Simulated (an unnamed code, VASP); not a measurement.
# LiLaSO (P4/nmm): VASP beside the unnamed code, part 2 of 2

Wanted: the spread between two codes on one cell, functional and k mesh. The two relaxations start from unlike cells of this crystal (the structure described is the unnamed code's start), so only their ends are compared.

VASP 6.6.1 and the unnamed code.

So far: The structure; VASP: relaxation of cell and atoms, PBEsol.

## Step 3: unnamed code: relaxation of cell and atoms, PBEsol

Level of this step: the unnamed code beside VASP: Kohn-Sham DFT, plane waves, PBEsol (unnamed code).

The unnamed code runs on its default PAW (the set named soft_2) files.

Its own start cell and the same functional and mesh now go to the unnamed code.

The input, input.yaml:

```yaml
crystal:
  lattice:
    - [4.021412, 0.0, 0.0]
    - [0.0, 4.021412, 0.0]
    - [0.0, 0.0, 8.772094]
  atoms:
    - { symbol: Li, position: [0.5, 0.5, 0.5] }
    - { symbol: Li, position: [0.0, 0.0, 0.5] }
    - { symbol: La, position: [0.0, 0.5, 0.858217] }
    - { symbol: La, position: [0.5, 0.0, 0.141783] }
    - { symbol: S, position: [0.5, 0.0, 0.661238] }
    - { symbol: S, position: [0.0, 0.5, 0.338762] }
    - { symbol: O, position: [0.0, 0.0, 0.0] }
    - { symbol: O, position: [0.5, 0.5, 0.0] }
basis:
  ecutwfc: 420
  xc_grid: 2
hamiltonian:
  xc: pbesol
kpoints:
  mp_grid: { grid: [7, 7, 3] }
scf:
  occupations: { method: fixed }
  max_iter: 100
relax:
  f_tol: 0.005
  max_steps: 60
  cell: {}
output:
  forces: true
  stress: true
checkpoint:
  write: "../cell.run"
  compress: false
  write_wavefunctions: false
  write_every: 100000
```

Started as:

```bash
$ dft run input.yaml --threads 4 --pin off --max-ram 7536MiB --backend cpu --events-out ev --progress --plain --runs-dir out
```

Numbers of over 12 decimals in the logs are rounded to 6 here.

The log of the run:

```text
Engine: dft, aarch64-unknown-linux-gnu
Pseudopotentials: kind: paw
Pseudopotential: Li, paw, valence charge 3, recommended cutoff 420 eV (normal), Li.paw
Pseudopotential: La, paw, valence charge 11, recommended cutoff 420 eV (normal), La.paw
Pseudopotential: S, paw, valence charge 6, recommended cutoff 420 eV (normal), S.paw
Pseudopotential: O, paw, valence charge 6, recommended cutoff 420 eV (normal), O.paw
Functional definition: PBEsol
  exchange = pbesol_x
  correlation = pbesol_c
Crystal: 8 atoms, lattice volume = 141.860 Å³
Basis set: ecut = 420 eV, 2741 PW (Γ), exchange–correlation on 54×54×120 points (8 copies of the dense FFT grid, shifted against one another)
Bands: 34, of which v1, the nominal top of the filled ones, is band 26 counted from 1 (25 counted from 0)
Symmetry: 16 space group operations
Space group: P4/nmm (ITA 129), of the structure as read, at distance tolerance 5.2e-5 Å
k-points: 20 of 147
Non-local potential: Li, projectors of the file, l = 0: 3, l = 1: 2, l = 2: 1
Non-local potential: La, projectors of the file, l = 0: 3, l = 1: 2, l = 2: 2, l = 3: 3
Non-local potential: S, projectors of the file, l = 0: 2, l = 1: 2, l = 2: 2
Non-local potential: O, projectors of the file, l = 0: 2, l = 1: 2, l = 2: 1
PAW form: soft (Blöchl's): semilocal exchange-correlation on the pseudo side does not see the compensation charge
PAW frozen core: La, regenerated for the run's functional, and the local potential with it (the file was generated under x = pbe(κ = 0.804, μ = 0.219515), c = pbe(β = 0.066725))
PAW frozen core: S, regenerated for the run's functional, and the local potential with it (the file was generated under x = pbe(κ = 0.804, μ = 0.219515), c = pbe(β = 0.066725))
PAW frozen core: O, regenerated for the run's functional, and the local potential with it (the file was generated under x = pbe(κ = 0.804, μ = 0.219515), c = pbe(β = 0.066725))
PAW one-centre angular grid: Li, 110 points (default); XC on 64 Gauss nodes
PAW one-centre angular grid: La, 590 points (default); XC on 64 Gauss nodes
PAW one-centre angular grid: S, 110 points (default); XC on 64 Gauss nodes
PAW one-centre angular grid: O, 110 points (default); XC on 64 Gauss nodes
Initial density: superposition of atomic densities (neutral atoms: chi_scale 0, normalization atom), corrected by the library's trained network
Initial wavefunctions: pseudopotential atomic-orbital guess
Functional: x = pbesol(κ = 0.804, μ = 0.123457), c = pbesol(β = 0.046)
SCF iter   1: F=—  HF=-15635.016181 eV  |F-HF|=—  |Δ(HF+E_count)|=         —  Δρ=9.57e-3  dr2=1.26e-1  ethr=1.77e-3  ⟨swp⟩=5.8  Hψ=2601  notcnv=0  defer=102
preconditioner: auto → Resta (q_TF=auto, 2.308 Å⁻¹)  ε∞=4.4  [insulator: Δε(μ)=2.951 eV  Ē_g=11.264 eV  n_scr=30 (ndim 8)  ℏωp=20.7 eV  f_vac=0.000  ε∞_Penn≈4.4]
SCF iter   2: F=—  HF=-15634.991202 eV  |F-HF|=—  |Δ(HF+E_count)|=   2.50e-2  Δρ=3.68e-3  dr2=2.03e-2  ethr=2.42e-4  ⟨swp⟩=3.1  Hψ=1378  notcnv=0  defer=117
SCF iter   3: F=—  HF=-15634.987793 eV  |F-HF|=—  |Δ(HF+E_count)|=   3.41e-3  Δρ=1.35e-3  dr2=2.70e-3  ethr=3.89e-5  ⟨swp⟩=3.0  Hψ=958  notcnv=0  defer=100
automatic band count: iteration 3 solves 33 bands in place of 34: the levels show a gap, and the empty bands left out lie too high to hold charge; the band table lists the bands solved (type scf.n_extra_bands for more)
SCF iter   4: F=—  HF=-15634.987675 eV  |F-HF|=—  |Δ(HF+E_count)|=   1.18e-4  Δρ=4.53e-4  dr2=3.06e-4  ethr=5.19e-6  ⟨swp⟩=2.7  Hψ=1127  notcnv=0  defer=100
SCF iter   5: F=—  HF=-15634.987726 eV  |F-HF|=—  |Δ(HF+E_count)|=   5.09e-5  Δρ=7.57e-5  dr2=8.90e-6  ethr=5.88e-7  ⟨swp⟩=2.2  Hψ=845  notcnv=0  defer=94
SCF iter   6: F=—  HF=-15634.987658 eV  |F-HF|=—  |Δ(HF+E_count)|=   6.81e-5  Δρ=1.34e-5  dr2=2.22e-7  ethr=1.71e-8  ⟨swp⟩=2.5  Hψ=1117  notcnv=0  defer=83
SCF iter   7: F=-15634.987658 eV  HF=-15634.987658 eV  |F-HF|=5.34e-9  |Δ(HF+E_count)|=   2.84e-7  Δρ=1.94e-6  dr2=6.94e-9  ethr=1.92e-10  ⟨swp⟩=4.0  Hψ=2259  notcnv=0
SCF 1 converged in 7 iterations: F = -15634.987658 eV  dr2 = 6.94e-9
  greatest PAW one-centre occupation: 1.000 electrons in one spin orbital (limit 2), on the Li atom at site 1 (counted from 0), in its partial waves of l = 0
relax step   1: F+E_penalty+E_count = -15634.98765798 eV  Δ(F+E_penalty+E_count) = +0.000e0 eV  max|allowed force component| = 1.459e-1 eV/Å  Δτ_max = 0.0000 Å  P = -2.765 GPa  Ω = 141.860 Å³  (7 SCF iters, dr2 threshold 1.00e-7 eV, accepted)
[...]
relax step   6: F+E_penalty+E_count = -15635.03954304 eV  Δ(F+E_penalty+E_count) = -1.363e-4 eV  max|allowed force component| = 4.428e-3 eV/Å  Δτ_max = 0.0017 Å  P = +0.011 GPa  Ω = 136.529 Å³  energy of the carried Pulay correction = +5.921e-3 eV  (5 SCF iters, dr2 threshold 1.97e-8 eV, accepted)
[...]
relax step   7: F+E_penalty+E_count = -15635.03486412 eV  Δ(F+E_penalty+E_count) = +4.679e-3 eV  max|allowed force component| = 4.299e-3 eV/Å  Δτ_max = 0.0000 Å  P = -0.053 GPa  Ω = 136.529 Å³  stress off target by 7.23e-2 GPa  SCF on the basis re-selected at this cell (its energy is not comparable with the rows above)  (5 SCF iters)
[...]
relax step   8: F+E_penalty+E_count = -15635.03505416 eV  Δ(F+E_penalty+E_count) = -1.900e-4 eV  max|allowed force component| = 2.629e-3 eV/Å  Δτ_max = 0.0012 Å  P = -0.004 GPa  Ω = 136.392 Å³  energy of the carried Pulay correction = +1.535e-4 eV  (5 SCF iters, dr2 threshold 1.31e-8 eV, accepted)
[...]
relax step   9: F+E_penalty+E_count = -15635.03487166 eV  Δ(F+E_penalty+E_count) = +1.825e-4 eV  max|allowed force component| = 2.618e-3 eV/Å  Δτ_max = 0.0000 Å  P = -0.005 GPa  Ω = 136.392 Å³  stress off target by 1.56e-2 GPa  SCF on the basis re-selected at this cell (its energy is not comparable with the rows above)  (4 SCF iters)
basis re-selected at this cell: Δ(F+E_penalty+E_count) = +1.825e-4 eV, ΔP = -0.001 GPa vs the last step (what re-selecting the basis moved, of the pressure what is left beyond the Pulay correction that the steps carried, after the strain that the cell walked since its last selection, with what the two solves' SCF thresholds leave and, on support functions, any second-order correction that the steps lacked; it is no m [...]
SCF converged after 4 iterations
Free energy (F): -15635.034872 eV
Harris-Foulkes:  -15635.034872 eV  (|F-HF|=9.09e-12)
Internal energy: -15635.034872 eV  (E = F + TS)
E sigma→0 (E₀):  -15635.034872 eV
Fermi energy:    7.464372 eV
--- Per-component energies (eV) ---
  E_band       = -224.065691
  E_kinetic    = 997.641437
  E_local      = -2420.176483  (includes V_loc(G=0)·N_el)
  E_nonlocal   = 283.345948
  E_hartree    = 921.008648
  E_xc         = -640.595303
  E_vxc        = -689.994736  (∫ρ·V_xc dr)
  E_paw        = -12171.420736  (= ΣΔE_a)
  E_vpaw       = -236.903952  (= ΣTr[D̂ρ^β])
  E_aug_tail   = 0.004887  (compensation charges beyond the density's cutoff)
  E_ewald      = -2605.376763
  E_core_change = 0.533493  (= ΣΔE_core)
  E_smearing   = -0.000000  (= −TS)
  E_closure    = 0.000000  (closes the sum)
  Σ components = -15635.034872   (vs F -15635.034872, Δ=0.00e0)
--- Forces (eV/Å), atoms counted from 1 ---
  atom   1  Li    -0.00000000    -0.00000000    -0.00000000
  atom   2  Li     0.00000000     0.00000000     0.00000000
  atom   3  La    -0.00000000     0.00000000     0.00261781
  atom   4  La     0.00000000    -0.00000000    -0.00261781
  atom   5  S      0.00000000    -0.00000000     0.00033801
  atom   6  S     -0.00000000     0.00000000    -0.00033801
  atom   7  O      0.00000000     0.00000000     0.00000000
  atom   8  O     -0.00000000    -0.00000000    -0.00000000
  max |Σ_I F_I| component: 8.27e-17 eV/Å
--- Stress (GPa, compression-positive) ---
        0.000335       0.000000      -0.000000
        0.000000       0.000335      -0.000000
       -0.000000      -0.000000      -0.015640
  P = ⅓ Tr σ = -0.0050 GPa (-0.050 kbar)
--- Relaxed structure (7 steps of the walk, 6 accepted, 2 SCFs on fresh bases) ---
  F+E_penalty+E_count = -15635.03487166 eV   max|allowed force component| = 2.618e-3 eV/Å   (the final SCF, on the basis selected at the relaxed cell)
  cell:  # Å, volume = 136.3917 Å³
    - [3.974591, 0, 0]
    - [0, 3.974591, 0]
    - [0, 0, 8.633821]
  atoms:
    - { symbol: Li, position: [0.5, 0.5, 0.5] }
    - { symbol: Li, position: [0, 0, 0.5] }
    - { symbol: La, position: [0, 0.5, 0.855990] }
    - { symbol: La, position: [0.5, 0, 0.144010] }
    - { symbol: S, position: [0.5, 0, 0.662887] }
    - { symbol: S, position: [0, 0.5, 0.337113] }
    - { symbol: O, position: [0, 0, 0] }
    - { symbol: O, position: [0.5, 0.5, 0] }
```

It took 13 s on 4 threads of Arm Neoverse V2, shared host; peak memory 0.53 GiB.

## Step 4: Side by side

Known differences besides the potentials themselves: fixed occupations in the unnamed code, narrow Gaussian smearing in VASP; the cutoff is 420 eV in the unnamed code and 750 eV in VASP; the unnamed code makes its cores anew for this functional, VASP keeps those of its PBE data sets; the unnamed code adds a Pulay correction to the stress that steers its cell, VASP none. Total energies have different zeros and are not compared.

Compared:

```
                                         quantity  unnamed   VASP  difference
                                      volume (Å³)  136.39  136.20     +0.14 %
edge a after relaxation, in the typed setting (Å)   3.975   3.973     +0.05 %
edge c after relaxation, in the typed setting (Å)   8.634   8.630     +0.05 %
```

## Step 5: Results

| Quantity | Value |
| --- | --- |
| difference in volume (relaxation of cell and atoms, PBEsol) | 0.14 % |

What this shows: The difference in volume is 0.14 % (relaxation of cell and atoms, PBEsol), within the 1.2 % picked in this series as the mark of a large difference, as far as the stopping tolerances let one tell. How closely two codes agree says nothing of how well the functional describes the real material.

[Lines on the potential files, build, host, timing and source positions are cut from VASP's logs without a mark.]

[Logs are printed without paths, hosts, clocks, repeated set-up lines and the standing remarks that a program may print on its own settings, such as how far it seeks lower states.]

[Hosts, paths, dates, database ids (printed as entryN), source tags and the programs' standing remarks are cut or masked in the printed files.]

[VASP runs that did not converge can be left out without a line of their own.]
